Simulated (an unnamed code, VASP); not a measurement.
# Cross-check of TaN between VASP and the unnamed code

One calculation is typed for both programs; each brings its own data sets. How far apart do they land? Of the first pair: The cell is taken from a series of runs on this material, whose earlier steps may have relaxed, scaled, displaced or heated it; both programs get it as it stands.

Calculated with the unnamed code; plane waves, with VASP 6.6.1 beside it; PBEsol.

### 1. The starting structure

Symmetry: Fm-3m, No. 225, cubic system. Conventional cell: a = 4.375 Å, b = 4.375 Å, c = 4.375 Å, α = 90.00°, β = 90.00°, γ = 90.00°. Nearest to N lie 6 Ta at 2.19 Å. Ta has 6 N at 2.19 Å nearest. Farther neighbours and most contacts between anions are not listed.

### 2. The unnamed code: relaxation of cell and atoms, PBEsol

The unnamed code runs on its PAW soft_1 files.

The relaxed volume is the usual yardstick between codes: in a stiff, nearly cubic crystal its relative difference is about their pressure difference at one cell divided by the bulk modulus.

input.yaml reads:

```yaml
crystal:
  lattice:
    - [0.0, 2.1873937245, 2.1873937245]
    - [2.1873937245, 0.0, 2.1873937245]
    - [2.1873937245, 2.1873937245, 0.0]
  atoms:
    - { symbol: "N", position: [0.0, 0.0, 0.0] }
    - { symbol: Ta, position: [0.5, 0.5, 0.5] }
kpoints:
  mp_grid: { grid: [16, 16, 16] }
hamiltonian:
  xc: pbesol
  pseudopotentials: { kind: paw, paw: { folder: soft_1 }, xc_functional: pbe }
scf:
  occupations: { method: methfessel_paxton, width: 0.2 }
output:
  forces: true
  stress: true
  eigenvalues: true
relax:
  adjacent_minimum: "off"
  f_tol: 0.001
  max_steps: 60
  cell: { stress_tol: 0.01 }
```

On the command line:

```console
$ dft run input.yaml --threads 4 --pin off --max-ram 10240MiB --backend cpu --events-out ev --progress --plain --runs-dir out
```

Numbers of over 12 decimals in the logs are rounded to 6 here.

What it wrote:

```text
Engine: dft, x86_64-unknown-linux-gnu
Pseudopotentials: kind: paw
Pseudopotential: N, paw, valence charge 5, recommended cutoff 420 eV (normal), soft_1/N.paw
Pseudopotential: Ta, paw, valence charge 13, recommended cutoff 420 eV (normal), soft_1/Ta.paw
Functional definition: PBEsol
  exchange = pbesol_x
  correlation = pbesol_c
Crystal: 2 atoms, lattice volume = 20.932 Å³
Basis set: ecut = 420 eV, 411 PW (Γ), exchange–correlation on 48×48×48 points (8 copies of the dense FFT grid, shifted against one another)
Bands: 13, of which v1, the nominal top of the filled ones, is band 9 counted from 1 (8 counted from 0)
Symmetry: 48 space group operations
Space group: Fm-3m (ITA 225), of the structure as read, at distance tolerance 2.8e-5 Å
k-points: 145 of 4096
Non-local potential: N, projectors of the file, l = 0: 2, l = 1: 2, l = 2: 1
Non-local potential: Ta, projectors of the file, l = 0: 3, l = 1: 2, l = 2: 2, l = 3: 1
PAW form: soft (Blöchl's): semilocal exchange-correlation on the pseudo side does not see the compensation charge
PAW frozen core: N, regenerated for the run's functional, and the local potential with it (the file was generated under x = pbe(κ = 0.804, μ = 0.219515), c = pbe(β = 0.066725))
PAW frozen core: Ta, regenerated for the run's functional, and the local potential with it (the file was generated under x = pbe(κ = 0.804, μ = 0.219515), c = pbe(β = 0.066725))
PAW one-centre angular grid: N, 110 points (default); XC on 64 Gauss nodes
PAW one-centre angular grid: Ta, 590 points (default); XC on 64 Gauss nodes
Initial density: superposition of atomic densities (chi_scale 0.1, normalization cell, long waves kept (reshape's long-wave potential 0.00 eV rms))
Initial wavefunctions: pseudopotential atomic-orbital guess
Functional: x = pbesol(κ = 0.804, μ = 0.123457), c = pbesol(β = 0.046)
SCF iter   1: F=—  HF=-10188.068944 eV  |F-HF|=—  |Δ(HF+E_count)|=         —  Δρ=4.82e-2  dr2=4.77e-1  ethr=3.10e-3  ⟨swp⟩=5.0  Hψ=20000  notcnv=0
automatic band count: the SCF goes on with 17 bands, as 13 were too few: the levels above may hold too much charge
preconditioner: auto → none  [metal: Δε(μ)=0.013 eV  Ē_g=15.992 eV  σ=0.200 eV  W_gap=0.05  n_scr=8 (ndim 8)  ℏωp=25.7 eV  f_vac=0.000  D(μ)=0.97/eV (n_scr^D=14)  sad-step TF]
SCF iter   2: F=—  HF=-10188.042427 eV  |F-HF|=—  |Δ(HF+E_count)|=   2.65e-2  S|Δr|=    0.00e0  Δρ=3.44e-2  dr2=2.79e-1  ethr=2.65e-3  ⟨swp⟩=1.0  Hψ=3625  notcnv=0
SCF iter   3: F=—  HF=-10187.979826 eV  |F-HF|=—  |Δ(HF+E_count)|=   6.26e-2  S|Δr|=    0.00e0  Δρ=3.06e-3  dr2=4.29e-4  ethr=1.55e-3  ⟨swp⟩=2.4  Hψ=3259  notcnv=0
SCF iter   4: F=—  HF=-10187.980138 eV  |F-HF|=—  |Δ(HF+E_count)|=   3.12e-4  S|Δr|=    0.00e0  Δρ=5.90e-4  dr2=8.67e-5  ethr=2.38e-6  ⟨swp⟩=2.6  Hψ=4376  notcnv=0  defer=164
SCF iter   5: F=—  HF=-10187.980118 eV  |F-HF|=—  |Δ(HF+E_count)|=   1.96e-5  S|Δr|=    0.00e0  Δρ=4.34e-5  dr2=2.59e-7  ethr=4.82e-7  ⟨swp⟩=2.1  Hψ=2651  notcnv=0  defer=194
SCF iter   6: F=-10187.980118 eV  HF=-10187.980118 eV  |F-HF|=2.73e-9  |Δ(HF+E_count)|=   7.10e-8  S|Δr|=    0.00e0  Δρ=5.01e-6  dr2=3.72e-9  ethr=5.56e-10  ⟨swp⟩=8.2  Hψ=11172  notcnv=0
SCF 1 converged in 6 iterations: F = -10187.980118 eV  dr2 = 3.72e-9
  greatest PAW one-centre occupation: 0.999 electrons in one spin orbital (limit 2), on the Ta atom at site 1 (counted from 0), in its partial waves of l = 0
relax step   1: F+E_penalty+E_count = -10187.98011813 eV  Δ(F+E_penalty+E_count) = +0.000e0 eV  max|allowed force component| = 1.298e-29 eV/Å  Δτ_max = 0.0000 Å  P = -0.003 GPa  Ω = 20.932 Å³  (6 SCF iters, dr2 threshold 1.00e-7 eV, accepted)
Bands: 17, of which v1, the nominal top of the filled ones, is band 9 counted from 1 (8 counted from 0)
Initial density: handed on by an earlier stage of this run
Initial wavefunctions: pseudopotential atomic-orbital guess (no wavefunctions were taken with the density)
iter 1 solved again at ethr=2.69e-8 eV; its pass at ethr=3.10e-3 eV (dr2=4.83e-6 eV) is discarded
SCF iter   1: F=—  HF=-10187.980120 eV  |F-HF|=—  |Δ(HF+E_count)|=         —  Δρ=5.03e-6  dr2=3.78e-9  ethr=2.69e-8  ⟨swp⟩=3.0  Hψ=17006  notcnv=0
preconditioner: auto → none  [metal: Δε(μ)=0.015 eV  Ē_g=15.736 eV  σ=0.200 eV  W_gap=0.06  n_scr=8 (ndim 8)  ℏωp=25.7 eV  f_vac=0.000  D(μ)=1.04/eV (n_scr^D=14)]
SCF iter   2: F=—  HF=-10187.980118 eV  |F-HF|=—  |Δ(HF+E_count)|=   1.96e-6  S|Δr|=    0.00e0  Δρ=1.94e-6  dr2=3.99e-10  ethr=2.10e-11  ⟨swp⟩=2.1  Hψ=3654  notcnv=0
SCF iter   3: F=—  HF=-10187.980118 eV  |F-HF|=—  |Δ(HF+E_count)|=  3.82e-11  S|Δr|=    0.00e0  Δρ=4.11e-7  dr2=1.06e-11  ethr=2.22e-12  ⟨swp⟩=2.6  Hψ=3750  notcnv=0
SCF iter   4: F=-10187.980118 eV  HF=-10187.980118 eV  |F-HF|=0.00e0  |Δ(HF+E_count)|=  1.82e-12  S|Δr|=    0.00e0  Δρ=1.76e-8  dr2=3.58e-14  ethr=1.00e-12  ⟨swp⟩=4.7  Hψ=7416  notcnv=0
SCF 2 converged in 4 iterations: F = -10187.980118 eV  dr2 = 3.58e-14
relax step   2: F+E_penalty+E_count = -10187.98011814 eV  Δ(F+E_penalty+E_count) = -1.479e-9 eV  max|allowed force component| = 1.407e-29 eV/Å  Δτ_max = 0.0000 Å  P = -0.003 GPa  Ω = 20.932 Å³  stress off target by 2.94e-3 GPa  SCF on the basis re-selected at this cell (its energy is not comparable with the rows above)  (4 SCF iters)
basis re-selected at this cell: Δ(F+E_penalty+E_count) = -1.479e-9 eV, ΔP = +0.000 GPa vs the last step (what re-selecting the basis moved, of the pressure what is left beyond the Pulay correction that the steps carried, after the strain that the cell walked since its last selection, with what the two solves' SCF thresholds leave and, on support functions, any second-order correction that the steps lacked; it is no m [...]
SCF converged after 4 iterations
Stability not checked: this state was not tested for a lower state beside it, because cold or Methfessel-Paxton smearing, or corrected tetrahedra, fill the levels in a way that the test cannot read (fill_not_monotonic; see scf.lower_state_search)
Free energy (F): -10187.980118 eV
Harris-Foulkes:  -10187.980118 eV  (|F-HF|=0.00e0)
Internal energy: -10187.977690 eV  (E = F + TS)
E sigma→0 (E₀):  -10187.979511 eV
Entropy (-TS):   -0.002428 eV (-1.214 meV/atom)
Fermi energy:    21.773464 eV
--- Per-component energies (eV) ---
  E_band       = -42.613790
  E_kinetic    = 525.703419
  E_local      = -559.865026  (includes V_loc(G=0)·N_el)
  E_nonlocal   = 26.490760
  E_hartree    = 200.548225
  E_xc         = -379.387825
  E_vxc        = -310.725985  (∫ρ·V_xc dr)
  E_paw        = -8304.726345  (= ΣΔE_a)
  E_vpaw       = -125.314293  (= ΣTr[D̂ρ^β])
  E_aug_tail   = 0.000890  (compensation charges beyond the density's cutoff)
  E_ewald      = -1696.983598
  E_core_change = 0.241812  (= ΣΔE_core)
  E_smearing   = -0.002428  (= −TS)
  E_closure    = 0.000000  (closes the sum)
  Σ components = -10187.980118   (vs F -10187.980118, Δ=0.00e0)
--- Forces (eV/Å), atoms counted from 1 ---
  atom   1  N     -0.00000000     0.00000000     0.00000000
  atom   2  Ta     0.00000000    -0.00000000    -0.00000000
  max |Σ_I F_I| component: 2.45e-29 eV/Å
--- Stress (GPa, compression-positive) ---
       -0.002937      -0.000000       0.000000
       -0.000000      -0.002937      -0.000000
        0.000000      -0.000000      -0.002937
  P = ⅓ Tr σ = -0.0029 GPa (-0.029 kbar)
--- Band table (eV; the first three rows and the last of 145) ---
  k-point 0: bands = [... 5 lower, 17.9269, 17.9269, 17.9269, 19.6247, 19.6247, 19.6247, 21.8336, 21.8336, ... 4 higher]
  k-point 1: bands = [... 5 lower, 17.4077, 17.5761, 17.5761, 19.7866, 19.7866, 19.8586, 22.2366, 22.2366, ... 4 higher]
  k-point 2: bands = [... 5 lower, 16.3582, 16.8533, 16.8533, 20.1624, 20.1624, 20.2032, 23.2144, 23.2144, ... 4 higher]
  k-point 144: bands = [... 5 lower, 14.2220, 14.9459, 14.9459, 21.5923, 21.5923, 25.4771, 26.0131, 26.4135, ... 4 higher]
--- Relaxed structure (1 steps of the walk, 1 accepted, 1 SCFs on fresh bases) ---
  F+E_penalty+E_count = -10187.98011814 eV   max|allowed force component| = 1.407e-29 eV/Å   (the final SCF, on the basis selected at the relaxed cell)
  cell:  # Å, volume = 20.9320 Å³
    - [0.0, 2.1873937245, 2.1873937245]
    - [2.1873937245, 0.0, 2.1873937245]
    - [2.1873937245, 2.1873937245, 0.0]
  atoms:
    - { symbol: N, position: [0.0, 0.0, 0.0] }
    - { symbol: Ta, position: [0.5, 0.5, 0.5] }
```

The job ended after 1.5 s (4 threads of Intel Xeon Platinum 8488C (Sapphire Rapids), shared host; peak memory 0.5 GiB).

In the SCF lines HF is the Harris–Foulkes energy and dr2 the Hartree energy of the density residual, in eV; the loop may stop once dr2 is under the threshold and the program's other checks hold. Hψ counts applications of the Hamiltonian.

### 3. VASP: relaxation of cell and atoms, PBEsol

The same cell, functional, mesh and smearing now go to VASP, with its own data sets.

Lines of VASP's logs that name or quote its potential files are left out.

INCAR reads:

```
SYSTEM = TaN
PREC = Accurate
ENCUT = 600
EDIFF = 1E-07
NELM = 120
ISMEAR = 1
SIGMA = 0.2
LREAL = .FALSE.
ALGO = Normal
GGA = PS
NBANDS = 14
LASPH = .TRUE.
LORBIT = 11
LWAVE = .FALSE.
LCHARG = .FALSE.
ISIF = 3
IBRION = 2
NSW = 80
EDIFFG = -0.005
GGA_COMPAT = .FALSE.
NELMIN = 4
KPAR = 2
```

POSCAR reads:

```
TaN
1.0
    0.0000000000      2.1873940000      2.1873940000
    2.1873940000      0.0000000000      2.1873940000
    2.1873940000      2.1873940000      0.0000000000
N Ta
1 1
Direct
    0.0000000000      0.0000000000      0.0000000000
    0.5000000000      0.5000000000      0.5000000000
```

KPOINTS reads:

```
Automatic mesh
0
Gamma
16 16 16
0 0 0
```

Potentials, in the order of the species: N and Ta_pv (PBE family, release 64).

On the command line:

```console
$ mpirun -np 2 vasp_std
```

What it wrote:

```text
[banner, memory and clock lines left out]
running    2 mpi-ranks, on    1 nodes
 distrk:  each k-point on    1 cores,    2 groups
 distr:  one band on    1 cores,    1 groups

 POSCAR found type information on POSCAR N Ta
 POSCAR found :  2 types and       2 ions
|                                                                             |
|               ----> ADVICE to this user running VASP <----                  |
|                                                                             |
|     You enforced a specific xc type in the INCAR file but a different       |
|     [... a line on the potential file left out ...]
|     I HOPE YOU KNOW WHAT YOU ARE DOING!                                     |
|                                                                             |

 LDA part: xc-table for (Slater+PW92), standard interpolation
 POSCAR, INCAR and KPOINTS ok, starting setup
 FFT: planning ... GRIDC
 FFT: planning ... GRID_SOFT
 FFT: planning ... GRID
 WAVECAR not read
 entering main loop
       N       E                     dE             d eps       ncg     rms          rms(c)
DAV:   1     0.988845548710E+02    0.98885E+02   -0.97814E+03  4068   0.136E+03
DAV:   2    -0.224804808324E+02   -0.12137E+03   -0.11406E+03  4894   0.344E+02
DAV:   3    -0.259829930260E+02   -0.35025E+01   -0.34483E+01  4714   0.550E+01
DAV:   4    -0.260041365652E+02   -0.21144E-01   -0.21134E-01  4734   0.425E+00
DAV:   5    -0.260042669907E+02   -0.13043E-03   -0.13042E-03  4710   0.318E-01    0.251E+01
DAV:   6    -0.233340954500E+02    0.26702E+01   -0.56772E+00  4792   0.278E+01    0.105E+01
DAV:   7    -0.232504757154E+02    0.83620E-01   -0.38551E-01  4984   0.601E+00    0.721E+00
DAV:   8    -0.232164539764E+02    0.34022E-01   -0.13653E-01  4882   0.341E+00    0.155E+00
DAV:   9    -0.232117916521E+02    0.46623E-02   -0.13943E-02  4558   0.105E+00    0.376E-01
DAV:  10    -0.232116503568E+02    0.14130E-03   -0.55367E-04  5488   0.292E-01    0.128E-01
DAV:  11    -0.232116107792E+02    0.39578E-04   -0.71982E-05  4624   0.891E-02    0.199E-02
DAV:  12    -0.232116106457E+02    0.13351E-06   -0.39087E-06  5206   0.207E-02    0.175E-03
DAV:  13    -0.232116105104E+02    0.13533E-06   -0.14486E-07  4058   0.331E-03    0.796E-04
DAV:  14    -0.232116105034E+02    0.69977E-08   -0.60648E-09  2606   0.102E-03
   1 F= -.23211611E+02 E0= -.23210823E+02  d E =-.232116E+02
 curvature:   0.00 expect dE= 0.000E+00 dE for cont linesearch  0.000E+00
 trial: gam= 0.00000 g(F)=  0.564E-61 g(S)=  0.161E-02 ort = 0.000E+00 (trialstep = 0.100E+01)
 search vector abs. value=  0.161E-02
 bond charge predicted
       N       E                     dE             d eps       ncg     rms          rms(c)
DAV:   1    -0.232183944877E+02   -0.67840E-02   -0.25671E-01  4240   0.595E+00    0.101E+00
DAV:   2    -0.232121358352E+02    0.62587E-02   -0.74175E-03  4810   0.898E-01    0.413E-01
DAV:   3    -0.232104813555E+02    0.16545E-02   -0.44709E-03  4912   0.702E-01    0.722E-02
DAV:   4    -0.232104876905E+02   -0.63349E-05   -0.38903E-05  4728   0.698E-02    0.395E-02
DAV:   5    -0.232104894373E+02   -0.17468E-05   -0.10439E-05  5620   0.330E-02    0.746E-03
DAV:   6    -0.232104891965E+02    0.24083E-06   -0.46324E-07  4952   0.692E-03    0.235E-03
DAV:   7    -0.232104892702E+02   -0.73761E-07   -0.11699E-08  3230   0.114E-03
   2 F= -.23210489E+02 E0= -.23209704E+02  d E =0.112123E-02
 trial-energy change:    0.001121  1 .order    0.001104   -0.001610    0.003819
 step:   0.2927(harm=  0.2966)  dis= 0.00000  next Energy=   -23.211846 (dE=-0.235E-03)
 bond charge predicted
       N       E                     dE             d eps       ncg     rms          rms(c)
DAV:   1    -0.232157877825E+02   -0.52986E-02   -0.12759E-01  4264   0.417E+00    0.720E-01
DAV:   2    -0.232126592736E+02    0.31285E-02   -0.37219E-03  4798   0.639E-01    0.292E-01
DAV:   3    -0.232118327749E+02    0.82650E-03   -0.22171E-03  4924   0.498E-01    0.524E-02
DAV:   4    -0.232118386169E+02   -0.58421E-05   -0.19341E-05  4718   0.497E-02    0.288E-02
DAV:   5    -0.232118436285E+02   -0.50116E-05   -0.52909E-06  5620   0.236E-02    0.511E-03
DAV:   6    -0.232118441122E+02   -0.48367E-06   -0.22400E-07  4760   0.486E-03    0.167E-03
DAV:   7    -0.232118440404E+02    0.71754E-07   -0.65855E-09  3254   0.866E-04
   3 F= -.23211844E+02 E0= -.23211057E+02  d E =-.233537E-03
 curvature:  -0.15 expect dE=-0.252E-08 dE for cont linesearch -0.252E-08
 trial: gam=-0.00324 g(F)=  0.152E-61 g(S)=  0.170E-07 ort = 0.524E-05 (trialstep = 0.859E+00)
 search vector abs. value=  0.100E-09
 reached required accuracy - stopping structural energy minimisation
```

From OUTCAR (step 3):

```text
ion  position               nearest neighbor table
   1  0.000  0.000  0.000-   2 2.19   2 2.19   2 2.19   2 2.19   2 2.19   2 2.19
   2  0.500  0.500  0.500-   1 2.19   1 2.19   1 2.19   1 2.19   1 2.19   1 2.19

  LATTYP: Found a face centered cubic cell.
 ALAT       =     4.3747880000

 Subroutine GETGRP returns: Found 48 space group operations
 (whereof 48 operations were pure point group operations)

The static configuration has the point symmetry O_h .

 Found    145 irreducible k-points:

   k-points           NKPTS =    145   k-points in BZ     NKDIM =    145   number of bands    NBANDS=     14

   dimension x,y,z NGX =    28 NGY =   28 NGZ =   28
   dimension x,y,z NGXF=    56 NGYF=   56 NGZF=   56

   ENCUT  =  600.0 eV  44.10 Ry    6.64 a.u.   6.18  6.18  6.18*2*pi/ulx,y,z

   NELECT =      16.0000    total number of electrons

 k-points in reciprocal lattice and weights: Automatic mesh
   0.00000000  0.00000000  0.00000000       0.000
   0.06250000  0.00000000  0.00000000       0.002
   0.12500000  0.00000000  0.00000000       0.002
   0.18750000  0.00000000  0.00000000       0.002
   0.25000000  0.00000000  0.00000000       0.002
   0.31250000  0.00000000  0.00000000       0.002
   0.37500000  0.00000000  0.00000000       0.002
   0.43750000  0.00000000  0.00000000       0.002
   0.50000000  0.00000000  0.00000000       0.001
[...]
-0.31250000  0.50000000  0.18750000       0.003
  -0.25000000  0.50000000  0.25000000       0.001

 average (electrostatic) potential at core
       1 -61.2242       2 -34.4346

 E-fermi :   9.5092

 k-point     1 :       0.0000    0.0000    0.0000
  band No.  band energies     occupation
    ...
      8       7.3551      2.00000
      9       7.3551      2.00000
     10       7.3551      2.00000
     11       9.5480      0.67858
     12       9.5480      0.67858
     13      11.1710     -0.00000
     14      18.9003      0.00000

 k-point     2 :       0.0625    0.0000    0.0000
  band No.  band energies     occupation
    ...
      6       5.3346      2.00000
      7       5.3346      2.00000
      8       7.5177      2.00000
      9       7.5177      2.00000
     10       7.5937      2.00000
     11       9.9537     -0.00730
     12       9.9537     -0.00730
     13      11.4618     -0.00000
     14      19.2016      0.00000

 k-point     3 :       0.1250    0.0000    0.0000
  band No.  band energies     occupation
    ...
      6       4.6082      2.00000
      7       4.6082      2.00000
      8       7.8929      2.00000
      9       7.8929      2.00000
     10       7.9419      2.00000
     11      10.9346     -0.00000
     12      10.9346     -0.00000
     13      12.2040     -0.00000
     14      20.0369      0.00000

  Total        0.0004850      0.0004850      0.0004850      0.0000000      0.0000000      0.0000000
  in kB        0.0370026      0.0370026      0.0370026      0.0000000      0.0000000      0.0000000
  external PRESSURE =       0.0370026 kB  Pullay stress =       0.0000000 kB

  energy-cutoff  :      600.00
  volume of cell :       21.00
      direct lattice vectors                 reciprocal lattice vectors
     0.000000000  2.189698061  2.189698061    -0.228341984  0.228341984  0.228341984
     2.189698061  0.000000000  2.189698061     0.228341984 -0.228341984  0.228341984
     2.189698061  2.189698061  0.000000000     0.228341984  0.228341984 -0.228341984

 POSITION                                       TOTAL-FORCE (eV/Angst)
 -----------------------------------------------------------------------------------
      0.00000      0.00000      0.00000        -0.000000     -0.000000     -0.000000
      2.18970      2.18970      2.18970         0.000000      0.000000      0.000000
 -----------------------------------------------------------------------------------
    total drift:                                0.000000      0.000000      0.000000

  FREE ENERGIE OF THE ION-ELECTRON SYSTEM (eV)
  ---------------------------------------------------
  free  energy   TOTEN  =       -23.2118440404 eV

  energy  without entropy=      -23.2094821380  energy(sigma->0) =      -23.21105674

 reached required accuracy - stopping structural energy minimisation

 total charge
# of ion       s       p       d       tot
------------------------------------------
    1        1.220   2.528   0.000   3.748
    2        0.277   6.230   2.474   8.982
--------------------------------------------------
tot          1.497   8.758   2.474  12.730

[... 3 further parts left out ...]
```

CONTCAR:

```
TaN
   1.00000000000000
     0.0000000000000000    2.1896980605210392    2.1896980605210392
     2.1896980605210392    0.0000000000000000    2.1896980605210392
     2.1896980605210392    2.1896980605210392    0.0000000000000000
  N               Ta
     1     1
Direct
     0.0000000000000000    0.0000000000000000    0.0000000000000000
     0.5000000000000000    0.5000000000000000    0.5000000000000000
```

The run keeps the 48 symmetry operations of its start, so it cannot find a distortion of lower symmetry.

### 4. Differences

Known differences besides the potentials themselves: the data sets hold 18 valence electrons in the unnamed code (on its PAW soft_1 files) and 16 in VASP; the cutoff is 420 eV in the unnamed code and 600 eV in VASP; the unnamed code makes its cores anew for this functional, VASP keeps those of its PBE data sets; the unnamed code adds a Pulay correction to the stress that steers its cell, VASP none. Total energies have different zeros and are not compared.

Compared:

```tsv
quantity	unnamed code	VASP	difference
volume (Å³)	20.93	21.00	-0.32 %
edge a after relaxation, in the typed setting (Å)	3.093	3.097	-0.11 %
```

(Continued in part 2 of 2.)

[Lines on the potential files, build, host, timing and source positions are cut from VASP's logs without a mark.]

[Logs are printed without paths, hosts, clocks, repeated set-up lines and the standing remarks that a program may print on its own settings, such as how far it seeks lower states.]

[Hosts, paths, dates, database ids (printed as entryN), source tags and the programs' standing remarks are cut or masked in the printed files.]

[VASP runs that did not converge can be left out without a line of their own.]
